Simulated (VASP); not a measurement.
# MgTe: lattice, stiffness and zone-centre modes, part 2 of 2

What lattice, stiffness and vibrations does MgTe have at one level of theory? The starting structure is a measured crystal structure from the Crystallography Open Database. All runs use LDA.

VASP 6.6.1.

So far. Step 3 (Elastic constants): The elastic tensor has C11 = 56.0, C12 = 33.5, C44 = 10.1 GPa, among others; its Hill averages are a bulk modulus of 39.3 and a shear modulus of 11.6 GPa. Step 4 (Modes of the relaxed cell): The zone-centre modes at 32.282 Å³ an atom are B1 (2) 269.3, E1 247.3, E2 (2) 243.1, A1 241.4, B1 (1) 116.9, E2 (1) 36.2 cm⁻¹.

## 5. Modes at 0.97 of that volume

Level of this step: LDA; plane waves and PAW (Te, Mg) (VASP).

Shape and positions were first relaxed at this volume, in a run that isn't shown.

INCAR

```
SYSTEM = MgTe
PREC = Accurate
ENCUT = 500
EDIFF = 1E-08
NELM = 100
ISMEAR = 0
SIGMA = 0.03
LREAL = .FALSE.
ALGO = Normal
GGA = CA
NBANDS = 14
LORBIT = 11
LWAVE = .FALSE.
LCHARG = .FALSE.
KPAR = 8
IBRION = 8
LEPSILON = .TRUE.
LPEAD = .TRUE.
ISIF = 2
```

POSCAR

```
MgTe
1.0
    4.4639256220      0.0000000000      0.0000000000
   -2.2319628110      3.8658729892      0.0000000000
    0.0000000000      0.0000000000      7.2581461857
Te Mg
2 2
Direct
    0.6666666667      0.3333333333      0.8808217095
    0.3333333333      0.6666666667      0.3808217095
    0.6666666667      0.3333333333      0.5041782905
    0.3333333333      0.6666666667      0.0041782905
```

KPOINTS

```
Automatic mesh
0
Gamma
10 10 6
0 0 0
```

Potentials, in the order of the species: Te and Mg (LDA family, release 64).

Started as:

```console
$ mpirun -np 8 vasp_std
```

Log:

```text
[... set-up lines as in an earlier step ...]
 entering main loop
       N       E                     dE             d eps       ncg     rms          rms(c)
DAV:   1     0.549985701643E+02    0.54999E+02   -0.52306E+03  1568   0.852E+02
DAV:   2    -0.103977837833E+02   -0.65396E+02   -0.59401E+02  2232   0.122E+02
DAV:   3    -0.149802418822E+02   -0.45825E+01   -0.45620E+01  2066   0.362E+01
DAV:   4    -0.150685247176E+02   -0.88283E-01   -0.88275E-01  2054   0.614E+00
[...]
DAV:  12    -0.146048727507E+02    0.12827E-06   -0.59615E-07  1898   0.390E-03    0.226E-03
DAV:  13    -0.146048727122E+02    0.38513E-07   -0.30624E-07  2048   0.232E-03    0.133E-03
DAV:  14    -0.146048727104E+02    0.18255E-08   -0.99085E-09  1246   0.598E-04
   1 F= -.14604873E+02 E0= -.14604873E+02  d E =-.691633E-13
 Linear response reoptimize wavefunctions to high precision
DAV:   1    -0.146048727095E+02    0.91813E-09   -0.47741E-09  1826   0.347E-04
DAV:   2    -0.146048727095E+02   -0.12392E-10   -0.75170E-11   928   0.636E-05
 Linear response to external field (no local field effect), progress :
[...]
RMM:  10    -0.221553507192E-02   -0.36317E-08   -0.50643E-09 16698   0.908E-06    0.187E-06
 first order change of Fermi-energy   0.42148E-06
 force on displaced ion       3 direction 1 :  -4.975   0.000   0.000
 Born effective charge ion    3 direction 1 :   1.838   0.000   0.000
 Linear response progress:
  Degree of freedom:   4/  4
       N       E                     dE             d eps       ncg     rms          rms(c)
RMM:   1    -0.426230805788E-02   -0.42623E-02   -0.23563E-03  4894   0.383E-01
RMM:   2    -0.320588123586E-02    0.10564E-02   -0.53582E-04  3336   0.110E-01    0.556E-02
RMM:   3    -0.310903956668E-02    0.96842E-04   -0.61824E-05  3532   0.292E-02    0.302E-02
RMM:   4    -0.302842982569E-02    0.80610E-04   -0.89748E-05  3648   0.269E-02    0.629E-03
[...]
RMM:   9    -0.301161947748E-02   -0.75715E-07   -0.20586E-08  3762   0.125E-04    0.224E-05
RMM:  10    -0.301166419949E-02   -0.44722E-07    0.43355E-08  3863   0.394E-05    0.103E-05
RMM:  11    -0.301166246133E-02    0.17382E-08   -0.19123E-08  3900   0.113E-05    0.295E-06
 first order change of Fermi-energy  -0.16912E+00
 force on displaced ion       3 direction 3 :  -0.000  -0.000  -5.809
 Born effective charge ion    3 direction 3 :   0.000  -0.000   1.930
 Born effective charges drift removed
 Linear response finished
```

Elapsed: 22 min, on 8 MPI ranks of AMD EPYC 7571, shared host; peak memory 11 GiB.

Parts of OUTCAR (step 5):

```text
  Total        0.9803409      0.9803409      0.9955366      0.0000000      0.0000000      0.0000000
  in kB       12.5399978     12.5399978     12.7343728      0.0000000      0.0000000      0.0000000
  external PRESSURE =      12.6047895 kB  Pullay stress =       0.0000000 kB

 POSITION                                       TOTAL-FORCE (eV/Angst)
 -----------------------------------------------------------------------------------
      2.23196      1.28862      6.39313         0.000000     -0.000000      0.000106
     -0.00000      2.57725      2.76406        -0.000000      0.000000      0.000106
      2.23196      1.28862      3.65940         0.000000     -0.000000     -0.000106
     -0.00000      2.57725      0.03033        -0.000000      0.000000     -0.000106
 -----------------------------------------------------------------------------------
    total drift:                               -0.000000     -0.000000     -0.000276

 MACROSCOPIC STATIC DIELECTRIC TENSOR (including local field effects in DFT)
 ------------------------------------------------------
           5.588738     0.000000     0.000000
          -0.000000     5.588738    -0.000000
           0.000000     0.000000     5.719718
 ------------------------------------------------------

 MACROSCOPIC STATIC DIELECTRIC TENSOR IONIC CONTRIBUTION
 ------------------------------------------------------
           1.942947    -0.000000    -0.000000
          -0.000000     1.942947     0.000000
          -0.000000     0.000000     2.242803
 ------------------------------------------------------

[... 1 part as in an earlier step ...]

[... 1 further part left out ...]
```

The zone-centre modes at 31.313 Å³ an atom are B1 (2) 279.7, E1 258.7, E2 (2) 255.7, A1 252.8, B1 (1) 119.6, E2 (1) 32.4 cm⁻¹.

## 6. Modes at 1.03 of that volume

Shape and positions were first relaxed at this volume, in a run that isn't shown.

INCAR is that of step 5.

POSCAR

```
MgTe
1.0
    4.5541302408      0.0000000000      0.0000000000
   -2.2770651205      3.9439924806      0.0000000000
    0.0000000000      0.0000000000      7.4048149175
Te Mg
2 2
Direct
    0.6666666667      0.3333333333      0.8808217095
    0.3333333333      0.6666666667      0.3808217095
    0.6666666667      0.3333333333      0.5041782905
    0.3333333333      0.6666666667      0.0041782905
```

KPOINTS is that of step 5.

Started as:

```console
$ mpirun -np 8 vasp_std
```

Log:

```text
[... set-up lines as in an earlier step ...]
 entering main loop
       N       E                     dE             d eps       ncg     rms          rms(c)
DAV:   1     0.539408345081E+02    0.53941E+02   -0.52324E+03  1568   0.850E+02
DAV:   2    -0.103370467642E+02   -0.64278E+02   -0.59007E+02  2228   0.121E+02
DAV:   3    -0.149952546632E+02   -0.46582E+01   -0.46376E+01  2102   0.361E+01
DAV:   4    -0.150874420071E+02   -0.92187E-01   -0.92179E-01  2012   0.621E+00
[...]
DAV:  12    -0.146059589780E+02    0.47482E-07   -0.58012E-07  1820   0.390E-03    0.288E-03
DAV:  13    -0.146059589461E+02    0.31923E-07   -0.28854E-07  2054   0.224E-03    0.139E-03
DAV:  14    -0.146059589437E+02    0.24111E-08   -0.80098E-09  1222   0.548E-04
   1 F= -.14605959E+02 E0= -.14605959E+02  d E =-.909457E-18
 Linear response reoptimize wavefunctions to high precision
DAV:   1    -0.146059589418E+02    0.18821E-08   -0.76291E-09  1868   0.406E-04
DAV:   2    -0.146059589418E+02   -0.77307E-11   -0.13466E-10   916   0.798E-05
 Linear response to external field (no local field effect), progress :
[...]
RMM:   8    -0.212372656415E-02   -0.70941E-08   -0.87814E-08 16244   0.105E-04    0.244E-05
 first order change of Fermi-energy   0.40536E-06
 force on displaced ion       3 direction 1 :  -4.131   0.000   0.000
 Born effective charge ion    3 direction 1 :   1.890   0.000   0.000
 Linear response progress:
  Degree of freedom:   4/  4
       N       E                     dE             d eps       ncg     rms          rms(c)
RMM:   1    -0.400806478734E-02   -0.40081E-02   -0.20930E-03  4829   0.364E-01
RMM:   2    -0.307449816756E-02    0.93357E-03   -0.42470E-04  3348   0.103E-01    0.525E-02
RMM:   3    -0.297555074409E-02    0.98947E-04   -0.44438E-05  3543   0.276E-02    0.292E-02
RMM:   4    -0.288167349075E-02    0.93877E-04   -0.68446E-05  3719   0.272E-02    0.619E-03
[...]
RMM:   9    -0.286623714198E-02   -0.10829E-06   -0.29319E-08  3734   0.138E-04    0.204E-05
RMM:  10    -0.286625006265E-02   -0.12921E-07    0.23615E-08  3890   0.412E-05    0.108E-05
RMM:  11    -0.286625029741E-02   -0.23475E-09    0.19983E-09  3887   0.151E-05    0.233E-06
 first order change of Fermi-energy  -0.15714E+00
 force on displaced ion       3 direction 3 :   0.000  -0.000  -4.965
 Born effective charge ion    3 direction 3 :   0.000  -0.000   1.979
 Born effective charges drift removed
 Linear response finished
```

It took 21 min on 8 MPI ranks; peak memory 11 GiB.

Parts of OUTCAR (step 6):

```text
  Total       -0.9194689     -0.9194689     -0.9034070      0.0000000      0.0000000      0.0000000
  in kB      -11.0762278    -11.0762278    -10.8827408      0.0000000      0.0000000      0.0000000
  external PRESSURE =     -11.0117321 kB  Pullay stress =       0.0000000 kB

 POSITION                                       TOTAL-FORCE (eV/Angst)
 -----------------------------------------------------------------------------------
      2.27707      1.31466      6.52232        -0.000000      0.000000      0.000342
     -0.00000      2.62933      2.81991         0.000000     -0.000000      0.000342
      2.27707      1.31466      3.73335         0.000000      0.000000     -0.000342
     -0.00000      2.62933      0.03094         0.000000      0.000000     -0.000342
 -----------------------------------------------------------------------------------
    total drift:                               -0.000000     -0.000000     -0.000457

 MACROSCOPIC STATIC DIELECTRIC TENSOR (including local field effects in DFT)
 ------------------------------------------------------
           5.568065    -0.000000     0.000000
          -0.000000     5.568065     0.000000
           0.000000     0.000000     5.685579
 ------------------------------------------------------

 MACROSCOPIC STATIC DIELECTRIC TENSOR IONIC CONTRIBUTION
 ------------------------------------------------------
           2.314947    -0.000000     0.000000
          -0.000000     2.314947    -0.000000
           0.000000    -0.000000     2.665249
 ------------------------------------------------------

[... 1 part as in an earlier step ...]

[... 1 further part left out ...]
```

The zone-centre modes at 33.250 Å³ an atom are B1 (2) 259.5, E1 236.5, E2 (2) 231.1, A1 230.8, B1 (1) 114.3, E2 (1) 39.3 cm⁻¹.

## 7. All runs side by side

```
                         run  volume (Å³/atom)  B1 (2)     E1  E2 (2)     A1  B1 (1)  E2 (1)  core minutes
                  relaxation            32.282       -      -       -      -       -       -          2.95
           elastic constants            32.282       -      -       -      -       -       -         192.0
   modes of the relaxed cell            32.282   269.3  247.3   243.1  241.4   116.9    36.2         184.0
modes at 0.97 of that volume            31.313   279.7  258.7   255.7  252.8   119.6    32.4         178.0
modes at 1.03 of that volume             33.25   259.5  236.5   231.1  230.8   114.3    39.3         168.0
```

Modes are in cm⁻¹, degenerate ones as one, matched by symmetry and order. A number in brackets counts the listed modes of one symmetry from the lowest. The symmetry labels come from an automatic analysis and can be wrong where levels nearly coincide. Core minutes are wall time times ranks of the run shown, on a shared host.

## 8. Results

| Item | Value |
| --- | --- |
| relaxed volume | 32.28 Å³/atom |
| bulk modulus from two volumes | 39.3 GPa |
| Hill shear modulus | 11.6 GPa |
| mode B1 (2) | 269.3 cm⁻¹ |
| mode E1 | 247.3 cm⁻¹ |
| mode E2 (2) | 243.1 cm⁻¹ |
| mode A1 | 241.4 cm⁻¹ |
| mode B1 (1) | 116.9 cm⁻¹ |
| mode E2 (1) | 36.2 cm⁻¹ |
| Grüneisen parameter of B1 (2) | 1.25 |
| Grüneisen parameter of E1 | 1.49 |
| Grüneisen parameter of B1 (1) | 0.76 |
| Grüneisen parameter of E2 (1) | -3.21 |

**Reading.** At the LDA level MgTe relaxes to 32.28 Å³ an atom. The bulk modulus is 39.3 GPa from the pressures at two volumes and 39.3 GPa as the Hill average of the elastic tensor, so the two routes agree. The mode Grüneisen parameters, from the cells at 0.97 and 1.03 of the volume, run from -3.21 (E2 (1)) to 1.49 (E1). Levels that come within 1 cm⁻¹ of another or under 2 cm⁻¹, or whose frequency doesn't run one way with the volume, are left out of this. The dielectric constants and Born charges in the logs aren't compared here; at a small gap they can be far off, and in a run without a gap they mean nothing. The frequencies are harmonic, and the splitting of polar modes by their long-range field is left out. All values are for a static lattice. Further runs on this material are not shown.

[Lines on the potential files, build, host, timing and source positions are cut from VASP's logs without a mark.]

[Logs are printed without paths, hosts, clocks, repeated set-up lines and the standing remarks that a program may print on its own settings, such as how far it seeks lower states.]

[Hosts, paths, dates, database ids (printed as entryN), source tags and the programs' standing remarks are cut or masked in the printed files.]
